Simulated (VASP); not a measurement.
**SnS (Herzenbergite): how numerical settings change the zone-centre modes**

Aim: test the modes of SnS (Herzenbergite) against the numerical settings. The starting structure is a measured crystal structure from the Crystallography Open Database.

Program: VASP 6.6.1. Level of theory: Kohn-Sham DFT with plane waves and PAW; LDA. Results are calculated unless marked as measured.

The database entry behind the starting cell is an old determination (1935), so it need not match the best structure at ambient conditions.

## 1. Set-up

Symmetry: Pnma, No. 62, orthorhombic system. Conventional cell: a = 11.180 Å, b = 3.980 Å, c = 4.330 Å, α = 90.00°, β = 90.00°, γ = 90.00°. Nearest to Sn lie 3 S at 2.62 to 2.68 Å. Nearest to S lie 3 Sn at 2.62 to 2.68 Å. Farther neighbours and most contacts between anions are not listed.

## 2. Reference modes

The cell comes from a relaxation at this level, not shown (182.17 Å³).

INCAR

```
SYSTEM = SnS
PREC = Accurate
ENCUT = 450
EDIFF = 1E-08
NELM = 100
ISMEAR = 0
SIGMA = 0.03
LREAL = .FALSE.
ALGO = Normal
GGA = CA
NBANDS = 49
LORBIT = 11
LWAVE = .FALSE.
LCHARG = .FALSE.
KPAR = 8
IBRION = 6
NFREE = 2
POTIM = 0.015
NSW = 1
ISIF = 2
```

POSCAR

```
SnS
1.0
   11.0086773205      0.0000000000      0.0000000000
    0.0000000000      3.9570691218      0.0000000000
    0.0000000000      0.0000000000      4.1817333724
Sn S
4 4
Direct
    0.3820249209      0.7500000000      0.6061589705
    0.8820249209      0.7500000000      0.8938410295
    0.6179750791      0.2500000000      0.3938410295
    0.1179750791      0.2500000000      0.1061589705
    0.3531682197      0.2500000000      0.0231424634
    0.8531682197      0.2500000000      0.4768575366
    0.6468317803      0.7500000000      0.9768575366
    0.1468317803      0.7500000000      0.5231424634
```

KPOINTS

```
Automatic mesh
0
Gamma
2 6 6
0 0 0
```

The projector-augmented-wave data sets are Sn_d and S (LDA family, release 64).

Launch:

```bash
mpirun -np 8 vasp_std
```

Log:

```text
[banner, memory and clock lines left out]
running    8 mpi-ranks, on    1 nodes
 distrk:  each k-point on    1 cores,    8 groups
 distr:  one band on    1 cores,    1 groups

 POSCAR found type information on POSCAR SnS
 POSCAR found :  2 types and       8 ions
|                                                                             |
|           W    W    AA    RRRRR   N    N  II  N    N   GGGG   !!!           |
|           W    W   A  A   R    R  NN   N  II  NN   N  G    G  !!!           |
|           W    W  A    A  R    R  N N  N  II  N N  N  G       !!!           |
|           W WW W  AAAAAA  RRRRR   N  N N  II  N  N N  G  GGG   !            |
|           WW  WW  A    A  R   R   N   NN  II  N   NN  G    G                |
|           W    W  A    A  R    R  N    N  II  N    N   GGGG   !!!           |
|                                                                             |
|     For optimal performance we recommend to set                             |
|       NCORE = 2 up to number-of-cores-per-socket                            |
|     NCORE specifies how many cores store one orbital (NPAR=cpu/NCORE).      |
|     This setting can greatly improve the performance of VASP for DFT.       |
|     The default, NCORE=1 might be grossly inefficient on modern             |
|     multi-core architectures or massively parallel machines. Do your        |
|     Unfortunately you need to use the default for GW and RPA                |
|     calculations (for HF NCORE is supported but not extensively tested      |
|     yet).                                                                   |
|                                                                             |

 LDA part: xc-table for (Slater(with rela. corr.)+CA(PZ))
 , standard interpolation
 POSCAR, INCAR and KPOINTS ok, starting setup
 FFT: planning ... GRIDC
 FFT: planning ... GRID_SOFT
 FFT: planning ... GRID
 WAVECAR not read
 entering main loop
       N       E                     dE             d eps       ncg     rms          rms(c)
DAV:   1     0.865675814533E+03    0.86568E+03   -0.34330E+04  3409   0.206E+03
DAV:   2     0.111936310384E+03   -0.75374E+03   -0.72913E+03  3152   0.599E+02
DAV:   3    -0.311425336883E+02   -0.14308E+03   -0.13633E+03  3776   0.207E+02
DAV:   4    -0.412905727807E+02   -0.10148E+02   -0.99860E+01  3699   0.562E+01
DAV:   5    -0.416811649165E+02   -0.39059E+00   -0.38974E+00  3947   0.115E+01    0.122E+01
DAV:   6    -0.405181115249E+02    0.11631E+01   -0.24149E+00  4339   0.790E+00    0.801E+00
DAV:   7    -0.404861154582E+02    0.31996E-01   -0.86366E-01  4138   0.338E+00    0.225E+00
DAV:   8    -0.404677940131E+02    0.18321E-01   -0.11397E-01  4240   0.203E+00    0.474E-01
DAV:   9    -0.404674818287E+02    0.31218E-03   -0.11998E-02  3866   0.626E-01    0.121E-01
DAV:  10    -0.404674918451E+02   -0.10016E-04   -0.90671E-04  4318   0.153E-01    0.760E-02
DAV:  11    -0.404674986307E+02   -0.67856E-05   -0.19053E-04  4401   0.700E-02    0.281E-02
DAV:  12    -0.404674918026E+02    0.68281E-05   -0.38482E-05  4270   0.312E-02    0.871E-03
DAV:  13    -0.404674921375E+02   -0.33487E-06   -0.36632E-06  4178   0.110E-02    0.301E-03
DAV:  14    -0.404674920109E+02    0.12659E-06   -0.37415E-07  4187   0.465E-03    0.150E-03
DAV:  15    -0.404674920098E+02    0.11532E-08   -0.20593E-07  3331   0.181E-03    0.816E-04
DAV:  16    -0.404674920073E+02    0.24302E-08   -0.12528E-08  2164   0.861E-04
   1 F= -.40467492E+02 E0= -.40467492E+02  d E =-.629334E-24
[... from here on, the cycles between the ionic steps are left out ...]
   2 F= -.40466829E+02 E0= -.40466829E+02  d E =-.703342E-21
   3 F= -.40466851E+02 E0= -.40466851E+02  d E =-.709195E-23
   4 F= -.40467221E+02 E0= -.40467221E+02  d E =-.511245E-24
   5 F= -.40467221E+02 E0= -.40467221E+02  d E =-.770824E-24
   6 F= -.40467126E+02 E0= -.40467126E+02  d E =-.645580E-24
   7 F= -.40467120E+02 E0= -.40467120E+02  d E =-.224664E-23
   8 F= -.40466914E+02 E0= -.40466914E+02  d E =-.359911E-21
   9 F= -.40466872E+02 E0= -.40466872E+02  d E =-.131594E-22
  10 F= -.40467116E+02 E0= -.40467116E+02  d E =-.867156E-24
  11 F= -.40467116E+02 E0= -.40467116E+02  d E =-.477141E-24
  12 F= -.40467024E+02 E0= -.40467024E+02  d E =-.145946E-23
 Finite differences progress:
  Degree of freedom:   6/  6
  Displacement:        1/  2
  Total:              11/ 12
 bond charge predicted
       N       E                     dE             d eps       ncg     rms          rms(c)
DAV:   1    -0.404634676498E+02    0.35560E-02   -0.92941E-01  3185   0.237E+00    0.467E-01
DAV:   2    -0.404671446457E+02   -0.36770E-02   -0.40174E-02  4105   0.887E-01    0.112E-01
DAV:   3    -0.404671117589E+02    0.32887E-04   -0.13850E-03  4188   0.211E-01    0.844E-02
DAV:   4    -0.404670283160E+02    0.83443E-04   -0.30235E-04  4208   0.819E-02    0.349E-02
DAV:   5    -0.404670361214E+02   -0.78054E-05   -0.87135E-05  3337   0.468E-02    0.127E-02
DAV:   6    -0.404670354905E+02    0.63093E-06   -0.31864E-06  4839   0.144E-02    0.808E-03
DAV:   7    -0.404670345516E+02    0.93891E-06   -0.57068E-06  3678   0.924E-03    0.312E-03
DAV:   8    -0.404670345180E+02    0.33597E-07   -0.10235E-06  3430   0.498E-03    0.365E-03
DAV:   9    -0.404670345056E+02    0.12356E-07   -0.88328E-08  3152   0.148E-03    0.212E-03
DAV:  10    -0.404670345007E+02    0.49004E-08   -0.10563E-08  2199   0.844E-04
  13 F= -.40467035E+02 E0= -.40467035E+02  d E =-.422827E-24
 Finite differences progress:
  Degree of freedom:   6/  6
  Displacement:        2/  2
  Total:              12/ 12
```

The job ended after 2.7 min (8 MPI ranks of Intel Xeon 6975P-C (Granite Rapids), shared host; peak memory 4.2 GiB).

Lines that name or quote the potential files are left out of all logs, and their timing lines are given in words.

[end of part 1 of 3]

[Lines on the potential files, build, host, timing and source positions are cut from VASP's logs without a mark.]

[Logs are printed without paths, hosts, clocks, repeated set-up lines and the standing remarks that a program may print on its own settings, such as how far it seeks lower states.]

[Hosts, paths, dates, database ids (printed as entryN), source tags and the programs' standing remarks are cut or masked in the printed files.]
